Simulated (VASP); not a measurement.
# KFeN (R3m) in VASP: reference runs

Aim: a first look at KFeN with PBE, on the cell as given.

Everything below comes from runs of VASP 6.6.1. Logs are shortened: lines on timing, memory, paths and dates and some standing lists are left out, and cuts for length are marked.

**1. The crystal as given**

Symmetry: R3m, No. 160, trigonal system. Conventional cell: a = 3.082 Å, b = 3.082 Å, c = 16.531 Å, α = 90.00°, β = 90.00°, γ = 120.00°. Fe (site symmetry 3m) has 3 N at 1.83 Å as nearest neighbours. K (site symmetry 3m) has 4 N at 2.85 to 3.28 Å and 6 K at 3.08 Å and 3 Fe at 3.19 Å as nearest neighbours. Around N (site symmetry 3m) lie 3 Fe at 1.83 Å.

The cell comes from a database or a generator and needn't be the stable form of this composition.

**2. Single point, PBE, collinear spin, ferromagnetic start**

The input, INCAR:

```
SYSTEM = KFeN
  ALGO = Normal
  EDIFF = 1E-7
  ENCUT = 520
  GGA = PE
  ISIF = 2
  ISMEAR = -1
  ISPIN = 2
  LASPH = .True.
  LCHARG = .False.
  LMAXMIX = 4
  LORBIT = 11
  LREAL = .False.
  LWAVE = .False.
  MAGMOM = 3 0 0
  NBANDS = 22
  NELM = 100
  PREC = Accurate
  SIGMA = 0.05
```

The input, KPOINTS:

```
k-points
0
Gamma
  10 10 10
  0 0 0
```

The input, POSCAR:

```
KFeN
1.0
    1.5408392697      0.8896039671      5.5102646925
   -1.5408392697      0.8896039671      5.5102646925
    0.0000000000     -1.7792079342      5.5102646925
Fe K N
1 1 1
Direct
    0.5358186700      0.5358186700      0.5358186700
    0.0289740000      0.0289740000      0.0289740000
    0.2272630000      0.2272630000      0.2272630000
```

Potentials or basis: VASP PAW PBE potentials, release 64 (Fe, K_sv, N).

On the command line:

```sh
$ cat potpaw_PBE.64/Fe/POTCAR potpaw_PBE.64/K_sv/POTCAR potpaw_PBE.64/N/POTCAR > POTCAR
$ mpirun -np 1 vasp_std > vasp.out
```

OUTCAR:

```text
SYSTEM = KFeN
   EDIFF = 1E-7
   ENCUT = 520
   GGA = PE
   ISIF = 2
   ISMEAR = -1
   ISPIN = 2
   LASPH = .True.
   LORBIT = 11
   LREAL = .False.
   NELM = 100
   PREC = Accurate

 ion  position               nearest neighbor table
   1  0.536  0.536  0.536-   3 1.83   3 1.83   3 1.83   2 3.19   2 3.19   2 3.19   2 3.38   2 3.38
                             2 3.38
   2  0.029  0.029  0.029-   1 3.19   1 3.19   1 3.19   1 3.38   1 3.38   1 3.38
   3  0.227  0.227  0.227-   1 1.83   1 1.83   1 1.83

  LATTYP: Found a trigonal (rhomboedric) cell.
 ALAT       =     5.7903884028
 COS(alpha) =     0.8583784705

  Lattice vectors:

 A1 = (   1.5408392697,   0.8896039671,   5.5102646925)
 A2 = (  -1.5408392697,   0.8896039671,   5.5102646925)
 A3 = (   0.0000000000,  -1.7792079342,   5.5102646925)

Analysis of symmetry for initial positions (statically):
=====================================================================
 Subroutine PRICEL returns:
 Original cell was already a primitive cell.

 Routine SETGRP: Setting up the symmetry group for a
 trigonal (rhombohedral) supercell.

 Subroutine GETGRP returns: Found  6 space group operations
 (whereof  6 operations were pure point group operations)
 out of a pool of 12 trial point group operations.

The static configuration has the point symmetry C_3v.

Analysis of symmetry for dynamics (positions and initial velocities):
=====================================================================
 Subroutine PRICEL returns:
 Original cell was already a primitive cell.

 Routine SETGRP: Setting up the symmetry group for a
 trigonal (rhombohedral) supercell.

 Subroutine GETGRP returns: Found  6 space group operations
 (whereof  6 operations were pure point group operations)
 out of a pool of 12 trial point group operations.

The dynamic configuration has the point symmetry C_3v.

Analysis of structural, dynamic, and magnetic symmetry:
=====================================================================
 Subroutine PRICEL returns:
 Original cell was already a primitive cell.

 Routine SETGRP: Setting up the symmetry group for a
 trigonal (rhombohedral) supercell.

 Subroutine GETGRP returns: Found  6 space group operations
 (whereof  6 operations were pure point group operations)
 out of a pool of 12 trial point group operations.

The overall configuration has the point symmetry C_3v.

 Subroutine INISYM returns: Found  6 space group operations
 (whereof  6 operations are pure point group operations),
 and found     1 'primitive' translations

----------------------------------------------------------------------------------------

                                     Primitive cell

  volume of cell :      45.3187

  direct lattice vectors                    reciprocal lattice vectors
     1.540839270  0.889603967  5.510264692     0.324498479  0.187349284  0.060493162
    -1.540839270  0.889603967  5.510264692    -0.324498479  0.187349284  0.060493162
     0.000000000 -1.779207934  5.510264692     0.000000000 -0.374698569  0.060493162

  length of vectors
     5.790388403  5.790388403  5.790388403     0.379550313  0.379550313  0.379550313

  position of ions in fractional coordinates (direct lattice)
     0.535818670  0.535818670  0.535818670
     0.028974000  0.028974000  0.028974000
     0.227263000  0.227263000  0.227263000

  ion indices of the primitive-cell ions
   primitive index   ion index
                 1           1
                 2           2
                 3           3

----------------------------------------------------------------------------------------

 KPOINTS: k-points

Automatic generation of k-mesh.
 Grid dimensions read from file:
 generate k-points for:   10   10   10

 Generating k-lattice:

  Cartesian coordinates                     Fractional coordinates (reciprocal lattice)
     0.032449848  0.018734928  0.006049316     0.100000000  0.000000000  0.000000000
    -0.032449848  0.018734928  0.006049316     0.000000000  0.100000000  0.000000000
     0.000000000 -0.037469857  0.006049316     0.000000000  0.000000000  0.100000000

  Length of vectors
     0.037955031  0.037955031  0.037955031

  Shift w.r.t. Gamma in fractional coordinates (k-lattice)
     0.000000000  0.000000000  0.000000000

 Subroutine IBZKPT returns following result:
 ===========================================

 Found    116 irreducible k-points:

 Following reciprocal coordinates:
            Coordinates               Weight
  0.000000  0.000000  0.000000      1.000000
  0.100000  0.000000  0.000000      6.000000
  0.200000  0.000000  0.000000      6.000000
  0.300000 -0.000000  0.000000      6.000000
  0.400000 -0.000000  0.000000      6.000000
  0.500000 -0.000000  0.000000      3.000000
[... 16 lines left out ...]
  0.300000  0.300000  0.000000      6.000000
  0.400000  0.300000  0.000000     12.000000
 [... further k-points ...]
   k-points           NKPTS =    116   k-points in BZ     NKDIM =    116   number of bands    NBANDS=     22
   number of dos      NEDOS =    301   number of ions     NIONS =      3
   total plane-waves  NPLWV = 110592
   dimension x,y,z NGX =    48 NGY =   48 NGZ =   48
   dimension x,y,z NGXF=    96 NGYF=   96 NGZF=   96
   ions per type =               1   1   1
   NGX,Y,Z   is equivalent  to a cutoff of  13.78, 13.78, 13.78 a.u.
   NGXF,Y,Z  is equivalent  to a cutoff of  27.56, 27.56, 27.56 a.u.
 SYSTEM =  KFeN
   PREC   = accura    normal or accurate (medium, high low for compatibility)
   ISTART =      0    job   : 0-new  1-cont  2-samecut
   ICHARG =      2    charge: 1-file 2-atom 10-const
   ISPIN  =      2    spin polarized calculation?
   LNONCOLLINEAR =      F non collinear calculations
   LSORBIT =      F    spin-orbit coupling
   LASPH  =      T    aspherical Exc in radial PAW
   ENCUT  =  520.0 eV  38.22 Ry    6.18 a.u.  10.77 10.77 10.77*2*pi/ulx,y,z
   NELM   =    100;   NELMIN=  2; NELMDL= -5     # of ELM steps
   EDIFF  = 0.1E-06   stopping-criterion for ELM
   LREAL  =      F    real-space projection
   EDIFFG = 0.1E-05   stopping-criterion for IOM
   NSW    =      0    number of steps for IOM
   IBRION =     -1    ionic relax: 0-MD 1-quasi-New 2-CG
   NFREE  =      0    steps in history (QN), initial steepest desc. (CG)
   ISIF   =      2    stress and relaxation
   ISYM   =      2    0-nonsym 1-usesym 2-fastsym
   POTIM  = 0.5000    time-step for ionic-motion
   TEBEG  =    0.0;   TEEND  =   0.0 temperature during run
   PSTRESS=    0.0 pullay stress
   NELECT =      22.0000    total number of electrons
   NUPDOWN=      -1.0000    fix difference up-down
   EMIN   =  10.00;   EMAX   =-10.00  energy-range for DOS
   EFERMI =   0.00;   METHOD = LEGACY
   ISMEAR =    -1;   SIGMA  =   0.05  broadening in eV -4-tet -1-fermi 0-gaus
   EFERMI_NEDOS =   21; number of points for ismear=-14 and -15
   IALGO  =     38    algorithm
   IMIX   =      4    mixing-type and parameters
     AMIX     =   0.40;   BMIX     =  1.00
     AMIX_MAG =   1.60;   BMIX_MAG =  1.00
  volume/ion in A,a.u.               =      15.11       101.94
  Fermi-wavevector in a.u.,A,eV,Ry     =   1.286638  2.431394 22.523603  1.655438
  Thomas-Fermi vector in A             =   2.418701
   LORBIT       =     11    0 simple, 1 ext, 2 COOP (PROOUT), +10 PAW based schemes
   GGA     = PE    functional components
   LHFCALC =     F    Hartree Fock is set to
   AEXX    =    0.0000 exact exchange contribution
   IVDW    =     0    specifies the selected vdW correction
   LEPSILON=     F    determine dielectric tensor
   LRPA    =     F    only Hartree local field effects (RPA)
 spin polarized calculation
  energy-cutoff  :      520.00
  volume of cell :       45.32
 maximum number of plane-waves:      1230
 NGX is ok and might be reduce to    48
   NGX = 21   NGY = 21   NGZ = 21

 number of electron      22.0000000 magnetization       0.0033404

 number of electron      22.0000000 magnetization      -0.0000032

 Free energy of the ion-electron system (eV)
  ---------------------------------------------------
  ext. energy  EPLUGINS =         0.00000000
  ---------------------------------------------------
  free energy    TOTEN  =       -17.19473092 eV

  energy without entropy =      -17.19373152  energy(sigma->0) =      -17.19423122

 E-fermi :   4.1295     XC(G=0): -10.3866

 val. band max:        3.8988233664   @ k =   0.4000   0.3000   0.1000
 cond. band min:       4.3385916778   @ k =  -0.3000   0.3000   0.0000
 fundamental gap:      0.4397683115
 Fermi energy:         4.1294988424

 spin component 1

 k-point     1 :       0.0000    0.0000    0.0000
  band No.  band energies     occupation
      1     -28.1016      1.00000
      2     -11.9910      1.00000
      3     -10.9842      1.00000
      4     -10.6843      1.00000
      5     -10.6843      1.00000
      6      -1.2780      1.00000
[... 574 lines left out ...]
      6      -1.7769      1.00000
[... 14 lines left out ...]
     21      14.5765      0.00000
     22      16.7250      0.00000

 [... further k-points ...]

 spin component 2

 k-point     1 :       0.0000    0.0000    0.0000
  band No.  band energies     occupation
      1     -28.1016      1.00000
      2     -11.9910      1.00000
      3     -10.9842      1.00000
      4     -10.6843      1.00000
      5     -10.6843      1.00000
      6      -1.2780      1.00000
[... 574 lines left out ...]
      6      -1.7769      1.00000
[... 14 lines left out ...]
     21      14.5765      0.00000
     22      16.7250      0.00000

 [... further k-points ...]

------------------------ aborting loop because EDIFF is reached ----------------------------------------

  FORCE on cell =-STRESS in cart. coord.  units (eV):
  Direction    XX          YY          ZZ          XY          YZ          ZX
  --------------------------------------------------------------------------------------
  -------------------------------------------------------------------------------------
  Total        0.1162312      0.1162312      0.0663299      0.0000000      0.0000000      0.0000000
  in kB        4.1091824      4.1091824      2.3449975      0.0000000      0.0000000      0.0000000
  external PRESSURE =       3.5211208 kB  Pullay stress =       0.0000000 kB

 VOLUME and BASIS-vectors are now :
 -----------------------------------------------------------------------------
  energy-cutoff  :      520.00
  volume of cell :       45.32
      direct lattice vectors                 reciprocal lattice vectors
     1.540839270  0.889603967  5.510264692     0.324498479  0.187349284  0.060493162
    -1.540839270  0.889603967  5.510264692    -0.324498479  0.187349284  0.060493162
     0.000000000 -1.779207934  5.510264692     0.000000000 -0.374698569  0.060493162

 POSITION                                       TOTAL-FORCE (eV/Angst)
 -----------------------------------------------------------------------------------
      0.00000      0.00000      8.85751         0.000000     -0.000000     -0.018767
      0.00000      0.00000      0.47896         0.000000      0.000000      0.008227
      0.00000      0.00000      3.75684         0.000000     -0.000000      0.010540
 -----------------------------------------------------------------------------------
    total drift:                               -0.000000     -0.000000     -0.000145

  FREE ENERGIE OF THE ION-ELECTRON SYSTEM (eV)
  ---------------------------------------------------
  free  energy   TOTEN  =       -17.1947309162 eV

  energy  without entropy=      -17.1937315220  energy(sigma->0) =      -17.19423122

 total charge

# of ion       s       p       d       tot
------------------------------------------
    1        0.478   0.589   6.475   7.542
    2        1.979   5.588   0.077   7.644
    3        1.267   2.398   0.000   3.664
--------------------------------------------------
tot          3.723   8.574   6.553  18.850

 magnetization (x)

# of ion       s       p       d       tot
------------------------------------------
    1       -0.000  -0.000   0.000   0.000
    2       -0.000  -0.000  -0.000  -0.000
    3        0.000   0.000   0.000   0.000
--------------------------------------------------
tot          0.000   0.000   0.000   0.000
```

Wall time 12 min (1 thread of Intel Xeon Platinum 8375C at 2.90GHz (Ice Lake), shared host); peak memory 0.52 GiB.

What came out:

```
Free energy                                           : -17.1947 eV
Pressure                                              : 0.4 GPa
Largest force                                         : 0.019 eV/Å
Band gap on the k mesh                                : 0.44 eV, indirect (least direct gap 0.88 eV)
Net moment                                            : 0.00 μB per cell
Valence electrons inside the program's atomic spheres : Fe 7.54; K 7.64; N 3.66
```

Forces on the atoms (eV/Å):
```
Fe   0.000  0.000 -0.019
K    0.000  0.000  0.008
N    0.000  0.000  0.011
```

Stress tensor (GPa, compression positive):
```
0.41 0.00 0.00
0.00 0.41 0.00
0.00 0.00 0.23
```

Caveat: the starting moments collapsed, and a magnetic state may lie lower. A k mesh can miss the band edges.
